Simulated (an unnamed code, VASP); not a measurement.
# AlCo: VASP beside the unnamed code

Wanted: the spread between two codes on one cell, functional and k mesh. The cell is taken from a series of runs on this material, whose earlier steps may have relaxed, scaled, displaced or heated it; both programs get it as it stands.

Calculated with the unnamed code; plane waves, with VASP 6.6.1 beside it; PBEsol.

### 1. Starting point

Symmetry: R-3m, No. 166, trigonal system. The conventional cell has a = 3.951 Å, b = 3.951 Å, c = 4.912 Å, α = 90.00°, β = 90.00°, γ = 120.00°. Nearest to Al lie 8 Co at 2.42 to 2.46 Å. Nearest to Co lie 8 Al at 2.42 to 2.46 Å. Farther neighbours are not listed.

### 2. VASP: zone-centre phonons, PBEsol

Second derivatives magnify differences that forces hide, and they need a tight electronic threshold.

Lines of VASP's logs that name or quote its potential files are left out.

File INCAR:

```
SYSTEM = AlCo
PREC = Accurate
ENCUT = 600
EDIFF = 1E-08
NELM = 120
ISMEAR = 1
SIGMA = 0.2
LREAL = .FALSE.
ALGO = Normal
GGA = PS
NBANDS = 12
LASPH = .TRUE.
LORBIT = 11
LWAVE = .FALSE.
LCHARG = .FALSE.
ISIF = 2
IBRION = 8
GGA_COMPAT = .FALSE.
KPAR = 2
```

File POSCAR:

```
AlCo
1.0
    2.8080218011      0.0140349618      0.0140349618
    0.0140349618      2.8080218011      0.0140349618
    0.0140349618      0.0140349618      2.8080218011
Al Co
1 1
Direct
    0.0000000000      0.0000000000      0.0000000000
    0.5000000000      0.5000000000      0.5000000000
```

File KPOINTS:

```
Automatic mesh
0
Gamma
16 16 16
0 0 0
```

Potentials, in the order of the species: Al and Co (PBE family, release 64).

On the command line:

```bash
$ mpirun -np 2 vasp_std
```

Numbers of over 12 decimals in the logs are rounded to 6 here.

What it wrote:

```text
[banner, memory and clock lines left out]
running    2 mpi-ranks, on    1 nodes
 distrk:  each k-point on    1 cores,    2 groups
 distr:  one band on    1 cores,    1 groups

 POSCAR found type information on POSCAR AlCo
 POSCAR found :  2 types and       2 ions
|                                                                             |
|               ----> ADVICE to this user running VASP <----                  |
|                                                                             |
|     You enforced a specific xc type in the INCAR file but a different       |
|     [... a line on the potential file left out ...]
|     I HOPE YOU KNOW WHAT YOU ARE DOING!                                     |
|                                                                             |

 LDA part: xc-table for (Slater+PW92), standard interpolation
 POSCAR, INCAR and KPOINTS ok, starting setup
 FFT: planning ... GRIDC
 FFT: planning ... GRID_SOFT
 FFT: planning ... GRID
 WAVECAR not read
 entering main loop
       N       E                     dE             d eps       ncg     rms          rms(c)
DAV:   1     0.398665974635E+02    0.39867E+02   -0.58510E+03 10064   0.119E+03
DAV:   2    -0.132067145362E+02   -0.53073E+02   -0.48945E+02 10276   0.193E+02
DAV:   3    -0.149742430627E+02   -0.17675E+01   -0.17498E+01 12012   0.415E+01
DAV:   4    -0.150016192138E+02   -0.27376E-01   -0.27367E-01 11328   0.464E+00
DAV:   5    -0.150025129919E+02   -0.89378E-03   -0.89375E-03 12108   0.926E-01    0.137E+01
DAV:   6    -0.177335914269E+02   -0.27311E+01   -0.66368E+01 11148   0.112E+02    0.177E+01
DAV:   7    -0.131231799190E+02    0.46104E+01   -0.30838E+01 11240   0.713E+01    0.197E+00
DAV:   8    -0.130887022371E+02    0.34478E-01   -0.20463E-01 11044   0.369E+00    0.117E+00
DAV:   9    -0.130740935154E+02    0.14609E-01   -0.23003E-02 13412   0.193E+00    0.312E-01
DAV:  10    -0.130735932505E+02    0.50026E-03   -0.45265E-04 11684   0.183E-01    0.148E-01
DAV:  11    -0.130735699832E+02    0.23267E-04   -0.22934E-05 12344   0.408E-02    0.743E-03
DAV:  12    -0.130735693717E+02    0.61150E-06   -0.22004E-06 13192   0.161E-02    0.543E-03
DAV:  13    -0.130735693492E+02    0.22475E-07   -0.14878E-07 11620   0.311E-03    0.119E-03
DAV:  14    -0.130735693839E+02   -0.34716E-07   -0.45105E-09  6952   0.755E-04    0.222E-04
DAV:  15    -0.130735693979E+02   -0.13925E-07   -0.85949E-10  5860   0.303E-04    0.400E-05
DAV:  16    -0.130735693953E+02    0.25190E-08   -0.21684E-10  5588   0.152E-04
   1 F= -.13073569E+02 E0= -.13074213E+02  d E =0.193204E-02
 Linear response reoptimize wavefunctions to high precision
DAV:   1    -0.130735693955E+02   -0.19202E-09   -0.53129E-11  5968   0.787E-05
DAV:   2    -0.130735693955E+02   -0.72760E-11   -0.15309E-11  5512   0.386E-05
 Linear response DOF=           2
 Linear response progress:
  Degree of freedom:   1/  2
       N       E                     dE             d eps       ncg     rms          rms(c)
RMM:   1    -0.609298205361E-02   -0.60930E-02    0.13081E-03 59251   0.639E-01
RMM:   2    -0.578261410994E-02    0.31037E-03   -0.12994E-04 39765   0.227E-01    0.608E-02
RMM:   3    -0.576987171921E-02    0.12742E-04   -0.11687E-04 42815   0.840E-02    0.299E-02
RMM:   4    -0.585058486723E-02   -0.80713E-04   -0.45424E-05 42830   0.501E-02    0.596E-03
RMM:   5    -0.585798550299E-02   -0.74006E-05   -0.28822E-06 43956   0.125E-02    0.226E-03
RMM:   6    -0.586003761471E-02   -0.20521E-05   -0.15765E-07 43259   0.327E-03    0.971E-04
RMM:   7    -0.586005160833E-02   -0.13994E-07   -0.16653E-08 41210   0.167E-03    0.637E-04
RMM:   8    -0.585991173685E-02    0.13987E-06   -0.67118E-09 47099   0.532E-04    0.314E-04
RMM:   9    -0.586022548232E-02   -0.31375E-06   -0.60819E-10 46933   0.148E-04    0.139E-05
RMM:  10    -0.586019748886E-02    0.27993E-07    0.28874E-10 47891   0.517E-05    0.183E-05
RMM:  11    -0.586021688510E-02   -0.19396E-07    0.62447E-12 46826   0.174E-05    0.633E-06
RMM:  12    -0.586021662764E-02    0.25746E-09    0.25294E-11 48559   0.737E-06    0.894E-07
 first order change of Fermi-energy  -0.69292E-04
 force on displaced ion       1 direction 1 :  -8.370   0.343   0.343
 Linear response progress:
  Degree of freedom:   2/  2
       N       E                     dE             d eps       ncg     rms          rms(c)
RMM:   1    -0.167799428394E+00   -0.16780E+00   -0.10439E-01 39271   0.260E+00
RMM:   2    -0.167522216212E+00    0.27721E-03   -0.26916E-03 39729   0.542E-01    0.170E-01
RMM:   3    -0.167437237749E+00    0.84978E-04   -0.17869E-04 41633   0.112E-01    0.102E-01
RMM:   4    -0.167807550263E+00   -0.37031E-03   -0.23071E-04 44332   0.116E-01    0.734E-03
RMM:   5    -0.167774544072E+00    0.33006E-04   -0.53945E-06 45910   0.242E-02    0.531E-03
RMM:   6    -0.167757362691E+00    0.17181E-04   -0.32245E-07 41581   0.672E-03    0.399E-03
RMM:   7    -0.167723630962E+00    0.33732E-04   -0.12330E-07 38621   0.496E-03    0.239E-04
RMM:   8    -0.167720060383E+00    0.35706E-05   -0.22032E-08 47822   0.140E-03    0.180E-04
RMM:   9    -0.167721008129E+00   -0.94775E-06   -0.25451E-09 48712   0.370E-04    0.493E-05
RMM:  10    -0.167721324700E+00   -0.31657E-06   -0.47745E-10 49489   0.109E-04    0.167E-05
RMM:  11    -0.167721286780E+00    0.37920E-07   -0.37767E-10 49075   0.356E-05    0.273E-06
RMM:  12    -0.167721308391E+00   -0.21611E-07   -0.40304E-10 49851   0.181E-05    0.116E-06
RMM:  13    -0.167721303860E+00    0.45305E-08   -0.49732E-10 46269   0.120E-05    0.458E-07
 first order change of Fermi-energy  -0.98038E-03
 force on displaced ion       2 direction 1 :  -8.367   0.344   0.344
 Linear response finished
```

OUTCAR, selected parts (step 2):

```text
ion  position               nearest neighbor table
   1  0.000  0.000  0.000-   2 2.42   2 2.42   2 2.42   2 2.42   2 2.42   2 2.42   2 2.46   2 2.46

  LATTYP: Found a trigonal (rhomboedric) cell.
 ALAT       =     2.8080919493
 COS(alpha) =     0.0100208149

 Subroutine GETGRP returns: Found 12 space group operations
 (whereof 12 operations were pure point group operations)

The static configuration has the point symmetry D_3d.

 Found    417 irreducible k-points:

   k-points           NKPTS =    417   k-points in BZ     NKDIM =    417   number of bands    NBANDS=     12

   dimension x,y,z NGX =    24 NGY =   24 NGZ =   24
   dimension x,y,z NGXF=    48 NGYF=   48 NGZF=   48

   ENCUT  =  600.0 eV  44.10 Ry    6.64 a.u.   5.61  5.61  5.61*2*pi/ulx,y,z

   NELECT =      12.0000    total number of electrons

 k-points in reciprocal lattice and weights: Automatic mesh
   0.00000000  0.00000000  0.00000000       0.000
   0.06250000  0.00000000  0.00000000       0.001
   0.12500000  0.00000000  0.00000000       0.001
   0.18750000  0.00000000  0.00000000       0.001
   0.25000000  0.00000000  0.00000000       0.001
   0.31250000  0.00000000  0.00000000       0.001
   0.37500000  0.00000000  0.00000000       0.001
   0.43750000  0.00000000  0.00000000       0.001
   0.50000000  0.00000000  0.00000000       0.001
[...]
-0.43750000  0.50000000  0.43750000       0.001
   0.50000000  0.50000000  0.50000000       0.000

 average (electrostatic) potential at core
       1 -68.2676       2 -77.0793

  Total        0.4382833      0.4382833      0.4382833     -0.2124436     -0.2124436     -0.2124436
  in kB       31.7173236     31.7173236     31.7173236    -15.3739404    -15.3739404    -15.3739404
  external PRESSURE =      31.7173236 kB  Pullay stress =       0.0000000 kB

  energy-cutoff  :      600.00
  volume of cell :       22.14
      direct lattice vectors                 reciprocal lattice vectors
     2.808021801  0.014034962  0.014034962     0.356140297 -0.001771196 -0.001771196
     0.014034962  2.808021801  0.014034962    -0.001771196  0.356140297 -0.001771196
     0.014034962  0.014034962  2.808021801    -0.001771196 -0.001771196  0.356140297

 POSITION                                       TOTAL-FORCE (eV/Angst)
 -----------------------------------------------------------------------------------
      0.00000      0.00000      0.00000        -0.000000     -0.000000      0.000000
      1.41805      1.41805      1.41805         0.000000      0.000000      0.000000
 -----------------------------------------------------------------------------------
    total drift:                                0.000000      0.000000     -0.000000

 Eigenvectors and eigenvalues of the dynamical matrix
 ----------------------------------------------------

   1 f  =   10.726377 THz    67.395814 2PiTHz  357.793421 cm-1    44.360710 meV
             X         Y         Z           dx          dy          dz
      0.000000  0.000000  0.000000    -0.270754   -0.401311    0.672065
      1.418046  1.418046  1.418046     0.183168    0.271490   -0.454658

   2 f  =   10.726377 THz    67.395814 2PiTHz  357.793421 cm-1    44.360710 meV
             X         Y         Z           dx          dy          dz
      0.000000  0.000000  0.000000    -0.619714    0.544337    0.075377
      1.418046  1.418046  1.418046     0.419242   -0.368249   -0.050993

   3 f  =   10.072167 THz    63.285290 2PiTHz  335.971316 cm-1    41.655116 meV
             X         Y         Z           dx          dy          dz
      0.000000  0.000000  0.000000    -0.478210   -0.478210   -0.478210
      1.418046  1.418046  1.418046     0.323494    0.323494    0.323494

   4 f/i=    0.000873 THz     0.005487 2PiTHz    0.029129 cm-1     0.003612 meV
             X         Y         Z           dx          dy          dz
      0.000000  0.000000  0.000000    -0.426752    0.356195    0.070557
      1.418046  1.418046  1.418046    -0.630816    0.526520    0.104296

   5 f/i=    0.000873 THz     0.005487 2PiTHz    0.029129 cm-1     0.003612 meV
             X         Y         Z           dx          dy          dz
      0.000000  0.000000  0.000000    -0.164913   -0.287122    0.452035
      1.418046  1.418046  1.418046    -0.243771   -0.424417    0.668188

   6 f/i=    0.001111 THz     0.006981 2PiTHz    0.037063 cm-1     0.004595 meV
             X         Y         Z           dx          dy          dz
      0.000000  0.000000  0.000000     0.323494    0.323494    0.323494
      1.418046  1.418046  1.418046     0.478210    0.478210    0.478210

 ELASTIC MODULI CONTR FROM IONIC RELAXATION (kBar)
 Direction    XX          YY          ZZ          XY          YZ          ZX
 --------------------------------------------------------------------------------
 XX           0.0000      0.0000      0.0000      0.0000      0.0000      0.0000
 YY           0.0000      0.0000      0.0000      0.0000      0.0000      0.0000
 ZZ           0.0000      0.0000      0.0000      0.0000      0.0000      0.0000
 XY           0.0000      0.0000      0.0000      0.0000      0.0000      0.0000
 YZ           0.0000      0.0000      0.0000      0.0000      0.0000      0.0000
 ZX           0.0000      0.0000      0.0000      0.0000      0.0000      0.0000
 --------------------------------------------------------------------------------
```

This run has no spin polarisation, so a moment on Co, if there is one, isn't seen.

### 3. The unnamed code: zone-centre phonons, PBEsol

The unnamed code runs on its PAW soft_1 files.

The same cell, functional, mesh and smearing now go to the unnamed code, which takes its cutoff from its data sets.

File input.yaml:

```yaml
crystal:
  lattice:
    - [2.8080218011, 0.0140349618, 0.0140349618]
    - [0.0140349618, 2.8080218011, 0.0140349618]
    - [0.0140349618, 0.0140349618, 2.8080218011]
  atoms:
    - { symbol: Al, position: [0.0, 0.0, 0.0] }
    - { symbol: Co, position: [0.5, 0.5, 0.5] }
kpoints:
  mp_grid: { grid: [16, 16, 16] }
hamiltonian:
  xc: pbesol
  pseudopotentials: { kind: paw, paw: { folder: soft_1 }, xc_functional: pbe }
scf:
  occupations: { method: methfessel_paxton, width: 0.2 }
output:
  eigenvalues: true
phonons:
  method: dfpt
```

On the command line:

```bash
$ dft run input.yaml --threads 4 --pin off --max-ram 10240MiB --backend cpu --events-out ev --progress --plain --runs-dir out
```

What it wrote:

```text
Engine: dft, aarch64-unknown-linux-gnu
Pseudopotentials: kind: paw
Pseudopotential: Al, paw, valence charge 3, recommended cutoff 420 eV (normal), soft_1/Al.paw
Pseudopotential: Co, paw, valence charge 17, recommended cutoff 420 eV (normal), soft_1/Co.paw
Functional definition: PBEsol
  exchange = pbesol_x
  correlation = pbesol_c
Crystal: 2 atoms, lattice volume = 22.140 Å³
Basis set: ecut = 420 eV, 443 PW (Γ), exchange–correlation on 40×40×40 points (8 copies of the dense FFT grid, shifted against one another)
Bands: 14, of which v1, the nominal top of the filled ones, is band 10 counted from 1 (9 counted from 0)
Symmetry: 12 space group operations
k-points: 1098 of 4096 (irreducible under 2 space group operations, time reversal used)
Non-local potential: Al, projectors of the file, l = 0: 2, l = 1: 2, l = 2: 1
Non-local potential: Co, projectors of the file, l = 0: 3, l = 1: 2, l = 2: 3, l = 3: 1
PAW form: soft (Blöchl's): semilocal exchange-correlation on the pseudo side does not see the compensation charge
PAW frozen core: Al, regenerated for the run's functional, and the local potential with it (the file was generated under x = pbe(κ = 0.804, μ = 0.219515), c = pbe(β = 0.066725))
PAW frozen core: Co, regenerated for the run's functional, and the local potential with it (the file was generated under x = pbe(κ = 0.804, μ = 0.219515), c = pbe(β = 0.066725))
PAW one-centre angular grid: Al, 110 points (default); XC on 64 Gauss nodes
PAW one-centre angular grid: Co, 590 points (default); XC on 64 Gauss nodes
Initial density: superposition of atomic densities (chi_scale 0.1, normalization cell, long waves kept (reshape's long-wave potential 0.00 eV rms))
Initial wavefunctions: pseudopotential atomic-orbital guess
Functional: x = pbesol(κ = 0.804, μ = 0.123457), c = pbesol(β = 0.046)
SCF iter   1: F=—  HF=-5618.978866 eV  |F-HF|=—  |Δ(HF+E_count)|=         —  Δρ=6.78e-2  dr2=8.64e-1  ethr=3.10e-3  ⟨swp⟩=4.1  Hψ=69768  notcnv=0
preconditioner: auto → none  [metal: Δε(μ)=0.002 eV  Ē_g=8.802 eV  σ=0.200 eV  W_gap=0.01  n_scr=6 (ndim 8)  ℏωp=27.3 eV  f_vac=0.000  D(μ)=0.88/eV (n_scr^D=6)  sad-step TF]
SCF iter   2: F=—  HF=-5618.965825 eV  |F-HF|=—  |Δ(HF+E_count)|=   1.30e-2  S|Δr|=    0.00e0  Δρ=7.46e-2  dr2=1.08e0  ethr=3.10e-3  ⟨swp⟩=1.0  Hψ=24156  notcnv=0
SCF iter   3: F=—  HF=-5618.778690 eV  |F-HF|=—  |Δ(HF+E_count)|=   1.87e-1  S|Δr|=    0.00e0  Δρ=1.35e-2  dr2=3.30e-2  ethr=3.10e-3  ⟨swp⟩=2.1  Hψ=20590  notcnv=0
SCF iter   4: F=—  HF=-5618.771954 eV  |F-HF|=—  |Δ(HF+E_count)|=   6.74e-3  S|Δr|=    0.00e0  Δρ=3.44e-3  dr2=1.90e-3  ethr=1.65e-4  ⟨swp⟩=1.1  Hψ=23531  notcnv=0  defer=12
SCF iter   5: F=—  HF=-5618.771543 eV  |F-HF|=—  |Δ(HF+E_count)|=   4.11e-4  S|Δr|=    0.00e0  Δρ=3.02e-4  dr2=1.44e-5  ethr=9.50e-6  ⟨swp⟩=2.1  Hψ=19598  notcnv=0  defer=12
SCF iter   6: F=—  HF=-5618.771536 eV  |F-HF|=—  |Δ(HF+E_count)|=   6.67e-6  S|Δr|=    0.00e0  Δρ=3.17e-5  dr2=1.32e-7  ethr=7.18e-8  ⟨swp⟩=2.3  Hψ=24875  notcnv=0  defer=12
SCF iter   7: F=—  HF=-5618.771529 eV  |F-HF|=—  |Δ(HF+E_count)|=   7.04e-6  S|Δr|=    0.00e0  Δρ=2.39e-6  dr2=8.74e-10  ethr=6.61e-10  ⟨swp⟩=2.2  Hψ=25144  notcnv=0  defer=12
SCF iter   8: F=—  HF=-5618.771529 eV  |F-HF|=—  |Δ(HF+E_count)|=  5.43e-10  S|Δr|=    0.00e0  Δρ=4.21e-7  dr2=1.01e-11  ethr=4.37e-12  ⟨swp⟩=2.3  Hψ=25779  notcnv=0  defer=12
SCF iter   9: F=-5618.771529 eV  HF=-5618.771529 eV  |F-HF|=3.64e-12  |Δ(HF+E_count)|=  9.09e-12  S|Δr|=    0.00e0  Δρ=5.93e-8  dr2=2.21e-13  ethr=1.00e-12  ⟨swp⟩=5.0  Hψ=60359  notcnv=0
SCF 1 converged in 9 iterations: F = -5618.771529 eV  dr2 = 2.21e-13
  greatest PAW one-centre occupation: 1.001 electrons in one spin orbital (limit 2), on the Co atom at site 1 (counted from 0), in its partial waves of l = 1
DFPT response loops at Γ: preconditioner auto → Kerker (q_TF=auto, 2.682 Å⁻¹) (partly filled bands, converged f_vac=0.000); β = 1.00, the filter's whole step (`scf.mixing.beta` (0.50) is not read by the response loops under this deck's `scf.mixing.preconditioner`; to damp them name `kerker` or `kerker_dos`, under which they read `scf.mixing.beta`, and type it under 1.00, their step now; both keys bind the ground state too); Broyden in place of MSR1
SCF converged after 9 iterations
Stability not checked: this state was not tested for a lower state beside it, because cold or Methfessel-Paxton smearing, or corrected tetrahedra, fill the levels in a way that the test cannot read (fill_not_monotonic; see scf.lower_state_search)
Free energy (F): -5618.771529 eV
Harris-Foulkes:  -5618.771529 eV  (|F-HF|=3.64e-12)
Internal energy: -5618.773550 eV  (E = F + TS)
E sigma→0 (E₀):  -5618.772034 eV
Entropy (-TS):   0.002021 eV (1.011 meV/atom)
Fermi energy:    15.134241 eV
Step filling:    the computed levels leave a gap of 0.0145 eV = 0.1 smearing widths at the electron count; against every level under it full and every level over it empty, smearing changes F+E_penalty+E_count by +0.822 meV and its σ→0 estimate by +0.316 meV
--- Per-component energies (eV) ---
  E_band       = -271.838454
  E_kinetic    = 323.830126
  E_local      = -3437.729454  (includes V_loc(G=0)·N_el)
  E_nonlocal   = 450.358166
  E_hartree    = 1555.002120
  E_xc         = -132.053306
  E_vxc        = -151.627678  (∫ρ·V_xc dr)
  E_paw        = -2000.686906  (= ΣΔE_a)
  E_vpaw       = -566.673819  (= ΣTr[D̂ρ^β])
  E_aug_tail   = -0.000011  (compensation charges beyond the density's cutoff)
  E_ewald      = -2377.701844
  E_core_change = 0.207559  (= ΣΔE_core)
  E_smearing   = 0.002021  (= −TS)
  E_closure    = 0.000000  (closes the sum)
  Σ components = -5618.771529   (vs F -5618.771529, Δ=0.00e0)
--- Band table (eV; the first three rows and the last of 1098) ---
  k-point 0: bands = [... 6 lower, 11.9163, 14.2366, 14.2366, 14.2822, 21.2615, 21.2615, 21.3443, 24.0269]
  k-point 1: bands = [... 6 lower, 11.9384, 14.1929, 14.2135, 14.2671, 20.5223, 21.3692, 21.4246, 24.0129]
  k-point 2: bands = [... 6 lower, 12.0020, 14.0730, 14.1037, 14.2723, 19.1690, 21.6819, 21.7329, 23.9714]
  k-point 1097: bands = [... 6 lower, 10.9861, 14.8988, 14.8988, 17.2912, 17.5335, 17.5335, 19.6839, 20.6178]
--- Phonons (Γ-DFPT): 2 representative perturbations + reference, on 1098 of 4096 k-points (Σ response iterations 6) ---
  k mesh reduced under 2 symmetry operations, with k and −k counted as one. Each operation leaves every solved perturbation unchanged. A smaller set is not used because it would not reduce the number of displacements times k-points to solve
  ASR residual: 2.855e-5 → 0.000e0 eV/Å²; symmetrization residual: 1.153e-6 eV/Å²
  ASR residual per site (eV/Å²): 6.11e-6 2.86e-5
  Γ frequencies (cm⁻¹): 0.00 0.00 0.00 334.73 356.43 356.43
  non-analytic LO–TO correction: not included (Born effective charges unavailable; polar crystals: no LO–TO splitting at Γ)
```

The job ended after 18 s (4 threads of Arm Neoverse V2, shared host; peak memory 1.2 GiB).

### 4. Side by side

Known differences besides the potentials themselves: the data sets hold 20 valence electrons in the unnamed code (on its PAW soft_1 files) and 12 in VASP; the cutoff is 420 eV in the unnamed code and 600 eV in VASP; the unnamed code makes its cores anew for this functional, VASP keeps those of its PBE data sets. Total energies have different zeros and are not compared.

Compared:

```
                  quantity  unnamed  VASP  difference
     optical mode 1 (cm⁻¹)   334.7  336.0     -0.37 %
optical mode 2 to 3 (cm⁻¹)   356.4  357.8     -0.38 %
```

Modes are paired by rising frequency, not by their patterns, so a pair may set unlike modes beside each other; they are those without the splitting of longitudinal modes.

### 5. What came out

```
r.m.s. difference of the optical zone-centre modes, each program's sorted by frequency (zone-centre phonons, PBEsol) : 1.3 cm⁻¹
```

**Reading.** The r.m.s. difference of the optical zone-centre modes, each program's sorted by frequency is 1.3 cm⁻¹ (zone-centre phonons, PBEsol). The data sets hold unlike numbers of valence electrons (20 in the unnamed code and 12 in VASP), so part of the differences may come from the potentials. Such differences can come from data sets, numerical settings and the points named under the comparisons, not from the functional's error against experiment.

[Lines on the potential files, build, host, timing and source positions are cut from VASP's logs without a mark.]

[Logs are printed without paths, hosts, clocks, repeated set-up lines and the standing remarks that a program may print on its own settings, such as how far it seeks lower states.]

[Hosts, paths, dates, database ids (printed as entryN), source tags and the programs' standing remarks are cut or masked in the printed files.]

[VASP runs that did not converge can be left out without a line of their own.]
